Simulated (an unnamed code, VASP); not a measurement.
**Cross-check of H18C11F5 (amorphous poly(vinyl fluoride) at 300 K) between VASP and the unnamed code**

One calculation is typed for both programs; each brings its own data sets. How far apart do they land? Of the first pair: The structure shown is the start of the unnamed-code relaxation below; VASP solves that cell, so the two are compared at the walk's first step.

Method: plane waves, with VASP 6.6.1 beside it; PBE with D3(BJ), in the unnamed code.

### Step 1. Starting point

The cell holds 136 atoms: 44 C, 20 F and 72 H. Its edges and angles: a = 10.781 Å, b = 10.781 Å, c = 10.781 Å, α = 90.0°, β = 90.0°, γ = 90.0°. As first built, before any earlier steps moved the atoms or strained the cell (in the runner's words): 2 poly(vinyl fluoride) chains of 10 units placed at random, at 1.3 g/cm^3; overlaps pushed apart, then 20 ps at 800 K with MMFF94 bonds, angles, torsions, charges and radii (Halgren, J. Comput. Chem. 17, 490 (1996)) in harmonic and 12-6 forms; charges of ions scaled by 0.8. Snapshot after 30 ps at 300 K and fixed volume.

### Step 2. The unnamed code: relaxation, PBE with D3(BJ)

The unnamed code runs on its default PAW (the set named soft_2) files.

The two programs are compared at the cell with which this relaxation starts, whose forces are those of its first step.

File input.yaml:

```yaml
crystal:
  lattice:
    - [10.78108, 0.0, 0.0]
    - [0.0, 10.78108, 0.0]
    - [0.0, 0.0, 10.78108]
  atoms:
    - { symbol: C, position: [0.46198, 0.32361, 0.19552] }
    - { symbol: C, position: [0.35268, 0.25883, 0.1339] }
    - { symbol: C, position: [0.23621, 0.33557, 0.15704] }
    - { symbol: F, position: [0.25131, 0.44856, 0.10688] }
    - { symbol: C, position: [0.20686, 0.36368, 0.29096] }
    - { symbol: C, position: [0.18022, 0.24158, 0.35084] }
    - { symbol: F, position: [0.29042, 0.20318, 0.38881] }
    - { symbol: C, position: [0.09487, 0.25295, 0.46524] }
    - { symbol: C, position: [0.95598, 0.27921, 0.44236] }
    - { symbol: F, position: [0.9078, 0.25832, 0.55137] }
    - { symbol: C, position: [0.90168, 0.18114, 0.35661] }
    - { symbol: C, position: [0.76641, 0.2056, 0.33118] }
    - { symbol: F, position: [0.75283, 0.29008, 0.23741] }
    - { symbol: C, position: [0.70312, 0.08682, 0.3003] }
    - { symbol: C, position: [0.74416, 0.05458, 0.16362] }
    - { symbol: F, position: [0.86836, 0.03209, 0.14792] }
    - { symbol: C, position: [0.67021, 0.94182, 0.11412] }
    - { symbol: C, position: [0.69239, 0.91178, 0.98231] }
    - { symbol: F, position: [0.81775, 0.88777, 0.96075] }
    - { symbol: C, position: [0.64032, 0.01105, 0.89549] }
    - { symbol: C, position: [0.65874, 0.96836, 0.76537] }
    - { symbol: F, position: [0.5515, 0.89803, 0.75519] }
    - { symbol: C, position: [0.65158, 0.06302, 0.66632] }
    - { symbol: C, position: [0.52793, 0.12122, 0.65773] }
    - { symbol: F, position: [0.5168, 0.15027, 0.54012] }
    - { symbol: C, position: [0.50452, 0.23821, 0.73211] }
    - { symbol: C, position: [0.37288, 0.28749, 0.71633] }
    - { symbol: F, position: [0.2943, 0.1919, 0.74488] }
    - { symbol: C, position: [0.33976, 0.39672, 0.80097] }
    - { symbol: C, position: [0.44334, 0.48846, 0.82785] }
[... 100 atom lines left out ...]
    - { symbol: H, position: [0.42076, 0.65708, 0.35035] }
    - { symbol: H, position: [0.58177, 0.67424, 0.34199] }
    - { symbol: H, position: [0.4319, 0.76463, 0.57355] }
    - { symbol: H, position: [0.48145, 0.90252, 0.32923] }
    - { symbol: H, position: [0.41915, 0.9633, 0.45417] }
    - { symbol: H, position: [0.34503, 0.83373, 0.37002] }
kpoints:
  mp_grid: { grid: [1, 1, 1] }
hamiltonian:
  xc: pbe
  dispersion: d3bj
scf:
  occupations: { method: fermi_dirac, width: 0.025 }
output:
  forces: true
relax:
  f_tol: 0.05
  max_steps: 200
```

Run with:

```
$ dft run input.yaml --threads 4 --pin off --max-ram 8192MiB --backend cpu --events-out ev --progress --plain --runs-dir out
```

Numbers of over 12 decimals in the logs are rounded to 6 here.

The program printed:

```text
Engine: dft, x86_64-unknown-linux-gnu
Pseudopotentials: kind: paw
Pseudopotential: C, paw, valence charge 4, recommended cutoff 420 eV (normal), C.paw
Pseudopotential: F, paw, valence charge 7, recommended cutoff 420 eV (normal), F.paw
Pseudopotential: H, paw, valence charge 1, recommended cutoff 420 eV (normal), H.paw
Functional definition: PBE
  parameter kappa = 0.804
  parameter beta = 0.066725
  exchange = pbe_x(kappa = kappa, mu = beta*pi^2/3)
  correlation = pbe_c(beta = beta)
Crystal: 136 atoms, lattice volume = 1253.103 Å³
Basis set: ecut = 420 eV, 24405 PW (Γ), exchange–correlation on 150×150×150 points (8 copies of the dense FFT grid, shifted against one another)
Bands: 330, of which v1, the nominal top of the filled ones, is band 194 counted from 1 (193 counted from 0)
Symmetry: 1 space group operations
Space group: P1 (ITA 1), of the structure as read, at distance tolerance 1.1e-4 Å
k-points: 1
Non-local potential: C, projectors of the file, l = 0: 2, l = 1: 2, l = 2: 1
Non-local potential: F, projectors of the file, l = 0: 2, l = 1: 2, l = 2: 1
Non-local potential: H, projectors of the file, l = 0: 2, l = 1: 1
PAW form: soft (Blöchl's): semilocal exchange-correlation on the pseudo side does not see the compensation charge
PAW one-centre angular grid: C, 110 points (default); XC on 64 Gauss nodes
PAW one-centre angular grid: F, 110 points (default); XC on 64 Gauss nodes
PAW one-centre angular grid: H, 110 points (default); XC on 64 Gauss nodes
Initial density: superposition of atomic densities (neutral atoms: chi_scale 0, normalization atom), corrected by the library's trained network
Initial wavefunctions: pseudopotential atomic-orbital guess
Functional: x = pbe(κ = 0.804, μ = 0.219515), c = pbe(β = 0.066725)
SCF iter   1: F=—  HF=-28357.313091 eV  |F-HF|=—  |Δ(HF+E_count)|=         —  Δρ=5.04e-3  dr2=4.06e-1  ethr=1.77e-3  ⟨swp⟩=6.0  Hψ=1471  notcnv=0  defer=23
preconditioner: auto → Resta (q_TF=auto, 2.244 Å⁻¹)  ε∞=2.6  [insulator: Δε(μ)=6.194 eV  Ē_g=15.671 eV  σ=0.025 eV  W_gap=1.00  n_scr=250 (ndim 8)  ℏωp=19.6 eV  f_vac=0.235  D(μ)=0.00/eV (n_scr^D=0)  ε∞_Penn≈2.6]
SCF iter   2: F=—  HF=-28357.250276 eV  |F-HF|=—  |Δ(HF+E_count)|=   6.28e-2  Δρ=2.40e-3  dr2=9.23e-2  ethr=1.05e-4  ⟨swp⟩=3.0  Hψ=578  notcnv=0  defer=132
SCF iter   3: F=—  HF=-28357.247988 eV  |F-HF|=—  |Δ(HF+E_count)|=   2.29e-3  Δρ=1.13e-3  dr2=2.03e-2  ethr=2.38e-5  ⟨swp⟩=2.0  Hψ=393  notcnv=0  defer=132
SCF iter   4: F=—  HF=-28357.244465 eV  |F-HF|=—  |Δ(HF+E_count)|=   3.52e-3  Δρ=4.22e-4  dr2=2.55e-3  ethr=5.24e-6  ⟨swp⟩=2.0  Hψ=524  notcnv=0  defer=132
SCF iter   5: F=—  HF=-28357.244378 eV  |F-HF|=—  |Δ(HF+E_count)|=   8.64e-5  Δρ=1.52e-4  dr2=2.85e-4  ethr=6.56e-7  ⟨swp⟩=2.0  Hψ=392  notcnv=0  defer=132
SCF iter   6: F=-28357.244392 eV  HF=-28357.244398 eV  |F-HF|=6.29e-6  |Δ(HF+E_count)|=   1.99e-5  Δρ=5.10e-5  dr2=2.76e-5  ethr=1.61e-8  ⟨swp⟩=3.0  Hψ=949  notcnv=0
SCF 1 converged in 6 iterations: F = -28357.244392 eV  dr2 = 2.76e-5
  greatest PAW one-centre occupation: 0.932 electrons in one spin orbital (limit 2), on the F atom at site 24 (counted from 0), in its partial waves of l = 0
relax step   1: F+E_penalty+E_count = -28357.24439195 eV  Δ(F+E_penalty+E_count) = +0.000e0 eV  max|allowed force component| = 4.528e0 eV/Å  Δτ_max = 0.0000 Å  (6 SCF iters, dr2 threshold 6.25e-5 eV, accepted)
Initial density: handed on by an earlier stage of this run
Initial wavefunctions: those handed on with the density
iter 1 solved again at ethr=1.21e-3 eV; its pass at ethr=3.10e-3 eV (dr2=4.71e0 eV) is discarded
SCF iter   1: F=—  HF=-28364.123476 eV  |F-HF|=—  |Δ(HF+E_count)|=         —  Δρ=3.27e-2  dr2=4.87e0  ethr=1.21e-3  ⟨swp⟩=1.0  Hψ=1171  notcnv=0  defer=116
preconditioner: auto → Resta (q_TF=auto, 2.244 Å⁻¹)  ε∞=2.4  [insulator: Δε(μ)=6.037 eV  Ē_g=17.179 eV  σ=0.025 eV  W_gap=1.00  n_scr=250 (ndim 8)  ℏωp=20.6 eV  f_vac=0.230  D(μ)=0.00/eV (n_scr^D=0)  ε∞_Penn≈2.4]
SCF iter   2: F=—  HF=-28363.252478 eV  |F-HF|=—  |Δ(HF+E_count)|=   8.71e-1  Δρ=1.51e-2  dr2=8.07e-1  ethr=1.21e-3  ⟨swp⟩=2.0  Hψ=395  notcnv=0  defer=116
SCF iter   3: F=—  HF=-28363.218050 eV  |F-HF|=—  |Δ(HF+E_count)|=   3.44e-2  Δρ=4.76e-3  dr2=1.18e-1  ethr=2.08e-4  ⟨swp⟩=2.0  Hψ=391  notcnv=0  defer=132
SCF iter   4: F=—  HF=-28363.199352 eV  |F-HF|=—  |Δ(HF+E_count)|=   1.87e-2  Δρ=1.04e-3  dr2=5.97e-3  ethr=3.05e-5  ⟨swp⟩=2.0  Hψ=575  notcnv=0  defer=132
SCF iter   5: F=—  HF=-28363.197718 eV  |F-HF|=—  |Δ(HF+E_count)|=   1.63e-3  Δρ=2.53e-4  dr2=6.24e-4  ethr=1.54e-6  ⟨swp⟩=2.0  Hψ=389  notcnv=0  defer=132
SCF iter   6: F=-28363.197784 eV  HF=-28363.197789 eV  |F-HF|=5.18e-6  |Δ(HF+E_count)|=   7.14e-5  Δρ=7.90e-5  dr2=6.63e-5  ethr=2.58e-8  ⟨swp⟩=3.0  Hψ=944  notcnv=0
SCF 2 converged in 6 iterations: F = -28363.197784 eV  dr2 = 6.63e-5
[...]
- { symbol: C, position: [0.464947, 0.509329, 0.885094] }
    - { symbol: F, position: [0.546888, 0.430926, 0.954337] }
    - { symbol: C, position: [0.436626, 0.621383, 0.964408] }
    - { symbol: H, position: [0.455960, 0.457286, 0.220363] }
    - { symbol: H, position: [0.459015, 0.351241, 0.347478] }
    - { symbol: H, position: [0.564722, 0.335138, 0.223057] }
    - { symbol: H, position: [0.378560, 0.182158, 0.217703] }
    - { symbol: H, position: [0.400501, 0.269389, 0.081094] }
    - { symbol: H, position: [0.183062, 0.260679, 0.132142] }
    - { symbol: H, position: [0.241710, 0.402600, 0.372485] }
    - { symbol: H, position: [0.095691, 0.381178, 0.303997] }
    - { symbol: H, position: [0.141626, 0.141735, 0.325691] }
    - { symbol: H, position: [0.114476, 0.302619, 0.559581] }
    - { symbol: H, position: [0.089829, 0.140225, 0.550614] }
    - { symbol: H, position: [0.933797, 0.340726, 0.424409] }
    - { symbol: H, position: [0.886549, 0.061515, 0.436415] }
    - { symbol: H, position: [0.952701, 0.130244, 0.304293] }
    - { symbol: H, position: [0.705851, 0.219071, 0.409623] }
    - { symbol: H, position: [0.695360, -0.00408484, 0.329005] }
    - { symbol: H, position: [0.598649, 0.105933, 0.256713] }
    - { symbol: H, position: [0.738509, 0.124347, 0.079137] }
    - { symbol: H, position: [0.706366, 0.848539, 0.137885] }
    - { symbol: H, position: [0.575189, 0.942609, 0.109447] }
    - { symbol: H, position: [0.626795, 0.829813, 0.924425] }
    - { symbol: H, position: [0.715338, 0.094218, 0.877186] }
    - { symbol: H, position: [0.558393, 0.061010, 0.911656] }
    - { symbol: H, position: [0.695104, 0.923705, 0.706524] }
[...]
- { symbol: C, position: [0.975938, 0.270084, 0.906108] }
    - { symbol: C, position: [0.947881, 0.366476, 1.006007] }
    - { symbol: C, position: [0.858740, 0.466227, 0.962530] }
    - { symbol: F, position: [0.917121, 0.535668, 0.865759] }
    - { symbol: C, position: [0.811720, 0.555916, 0.061120] }
    - { symbol: C, position: [0.906318, 0.615891, 0.147178] }
    - { symbol: F, position: [0.836375, 0.698368, 0.224859] }
    - { symbol: C, position: [0.00634285, 0.691053, 0.083085] }
    - { symbol: C, position: [0.090853, 0.763873, 0.169337] }
    - { symbol: F, position: [0.149854, 0.680221, 0.252260] }
    - { symbol: C, position: [0.192950, 0.831762, 0.099417] }
    - { symbol: C, position: [0.149346, 0.946927, 0.029631] }
    - { symbol: F, position: [0.183533, 0.052621, 0.101390] }
    - { symbol: C, position: [0.203440, 0.963534, 0.900196] }
    - { symbol: C, position: [0.141051, 0.879084, 0.806134] }
    - { symbol: F, position: [0.174452, 0.753893, 0.832835] }
    - { symbol: C, position: [0.173956, 0.906167, 0.671787] }
    - { symbol: C, position: [0.081856, 0.848309, 0.581612] }
    - { symbol: F, position: [0.099876, 0.903462, 0.462994] }
    - { symbol: C, position: [0.092558, 0.708760, 0.567819] }
    - { symbol: C, position: [0.985632, 0.650138, 0.496861] }
    - { symbol: F, position: [0.025984, 0.530627, 0.459830] }
    - { symbol: C, position: [0.867887, 0.635790, 0.573044] }
    - { symbol: C, position: [0.751485, 0.610726, 0.497728] }
    - { symbol: F, position: [0.761411, 0.494440, 0.437118] }
    - { symbol: C, position: [0.635242, 0.608491, 0.577380] }
    - { symbol: C, position: [0.516224, 0.586224, 0.504979] }
    - { symbol: F, position: [0.416922, 0.588740, 0.593043] }
    - { symbol: C, position: [0.483351, 0.679579, 0.404538] }
    - { symbol: C, position: [0.480034, 0.813337, 0.448500] }
    - { symbol: F, position: [0.605947, 0.856119, 0.458327] }
    - { symbol: C, position: [0.410598, 0.900505, 0.364110] }
[...]
- { symbol: H, position: [0.645379, 0.534220, 0.646588] }
    - { symbol: H, position: [0.516392, 0.492269, 0.466090] }
    - { symbol: H, position: [0.391412, 0.654627, 0.367937] }
    - { symbol: H, position: [0.548678, 0.671232, 0.326540] }
    - { symbol: H, position: [0.443554, 0.818901, 0.543470] }
    - { symbol: H, position: [0.444492, 0.892730, 0.268395] }
    - { symbol: H, position: [0.419754, 0.996879, 0.395059] }
    - { symbol: H, position: [0.311534, 0.877322, 0.365650] }
```

Run time: 59 s. Hardware: 4 threads of Intel Xeon 6975P-C (Granite Rapids), shared host; peak memory 1.5 GiB.

Reading the cycles: dr2 is the Hartree energy of the density residual (eV), the measure of convergence; HF is the Harris–Foulkes estimate of the energy, which meets the free energy F at convergence.

### Step 3. VASP: single point, PBE with D3(BJ), start cell, pair 1

The same cell, functional, mesh and smearing now go to VASP, with its own data sets.

Lines of VASP's logs that name or quote its potential files are left out.

File INCAR:

```
SYSTEM = H18C11F5
PREC = Accurate
ENCUT = 520
EDIFF = 1E-06
NELM = 120
ISMEAR = -1
SIGMA = 0.025
LREAL = Auto
ALGO = Normal
GGA = PE
IVDW = 12
NBANDS = 289
LORBIT = 11
LWAVE = .FALSE.
LCHARG = .FALSE.
ISIF = 2
LASPH = .TRUE.
GGA_COMPAT = .FALSE.
EFERMI = MIDGAP
```

File POSCAR:

```
H18C11F5
1.0
   10.7810800000      0.0000000000      0.0000000000
    0.0000000000     10.7810800000      0.0000000000
    0.0000000000      0.0000000000     10.7810800000
C F H
44 20 72
Direct
    0.4619759801      0.3236132187      0.1955184453
    0.3526826626      0.2588330668      0.1339012418
    0.2362101014      0.3355693493      0.1570436357
    0.2068623923      0.3636834158      0.2909634285
    0.1802231316      0.2415806209      0.3508368364
    0.0948699017      0.2529523944      0.4652409592
    0.9559802914      0.2792113592      0.4423582795
    0.9016814642      0.1811414070      0.3566062027
    0.7664074471      0.2056009231      0.3311820337
    0.7031206521      0.0868187603      0.3003038657
    0.7441555020      0.0545770925      0.1636199713
    0.6702111477      0.9418165898      0.1141165820
    0.6923888887      0.9117824930      0.9823134602
    0.6403161835      0.0110471307      0.8954854245
    0.6587373436      0.9683630953      0.7653685902
    0.6515766509      0.0630178053      0.6663154341
    0.5279341216      0.1212216216      0.6577263131
    0.5045227380      0.2382136113      0.7321066164
    0.3728754448      0.2874943883      0.7163289763
    0.3397618791      0.3967227773      0.8009679921
    0.4433414834      0.4884575571      0.8278484159
    0.4034846231      0.6018506495      0.8991585259
    0.9510642719      0.3410233483      0.8590326758
    0.9249629907      0.3984943994      0.9825917255
    0.8433385153      0.5139188282      0.9613879129
    0.7977030131      0.5787917352      0.0847039443
    0.9057255859      0.6326638890      0.1619503797
    0.0044893462      0.7039183458      0.0915028921
    0.0969197891      0.7704422934      0.1770416322
    0.1942940781      0.8432457602      0.1061860222
[... 100 atom lines left out ...]
    0.4207556200      0.6570770275      0.3503545099
    0.5817691734      0.6742367184      0.3419880012
    0.4318955058      0.7646265495      0.5735510728
    0.4814545482      0.9025162600      0.3292341769
    0.4191509570      0.9632986677      0.4541660019
    0.3450303680      0.8337290884      0.3700185881
```

File KPOINTS:

```
Automatic mesh
0
Gamma
1 1 1
0 0 0
```

PAW data sets: C, F and H (PBE family, release 64).

Run with:

```
$ export OMP_NUM_THREADS=3
$ mpirun -np 1 vasp_gam
```

The program printed:

```text
[banner, memory and clock lines left out]
running    1 mpi-ranks, on    1 nodes
[...]
Offloading initialized ...    1 GPUs detected
[...]
LDA part: xc-table for (Slater+PW92), standard interpolation
 POSCAR, INCAR and KPOINTS ok, starting setup
[...]
entering main loop
       N       E                     dE             d eps       ncg     rms          rms(c)
DAV:   1     0.297349948323E+04    0.29735E+04   -0.21474E+05   586   0.127E+03
DAV:   2    -0.508612400485E+03   -0.34821E+04   -0.33277E+04   715   0.315E+02
DAV:   3    -0.796211585833E+03   -0.28760E+03   -0.28536E+03   716   0.940E+01
DAV:   4    -0.802191974142E+03   -0.59804E+01   -0.59606E+01   740   0.149E+01
[...]
DAV:  17    -0.739352117831E+03   -0.16346E-05   -0.10596E-04   724   0.270E-02    0.997E-03
DAV:  18    -0.739352117186E+03    0.64490E-06   -0.15941E-05   692   0.109E-02    0.559E-03
DAV:  19    -0.739352116747E+03    0.43845E-06   -0.24655E-06   604   0.486E-03
   1 F= -.74618918E+03 E0= -.74618918E+03  d E =0.000000E+00
```

OUTCAR, selected parts (step 3):

```text
  FREE ENERGIE OF THE ION-ELECTRON SYSTEM (eV)
  ---------------------------------------------------
  free  energy   TOTEN  =      -746.1891840493 eV

  energy  without entropy=     -746.1891840493  energy(sigma->0) =     -746.18918405
```

The run ends at a pressure of 5.83 GPa, with forces up to 5.4 eV/Å.

[end of part 1 of 2]

[Lines on the potential files, build, host, timing and source positions are cut from VASP's logs without a mark.]

[Logs are printed without paths, hosts, clocks, repeated set-up lines and the standing remarks that a program may print on its own settings, such as how far it seeks lower states.]

[Hosts, paths, dates, database ids (printed as entryN), source tags and the programs' standing remarks are cut or masked in the printed files.]

[VASP runs that did not converge can be left out without a line of their own.]

[The MMFF94 radii named for the starting cell were scaled by 0.96; in molecules described by MMFF94, hydrogen bound to N, O or S took a small fixed 12-6 site in their place.]
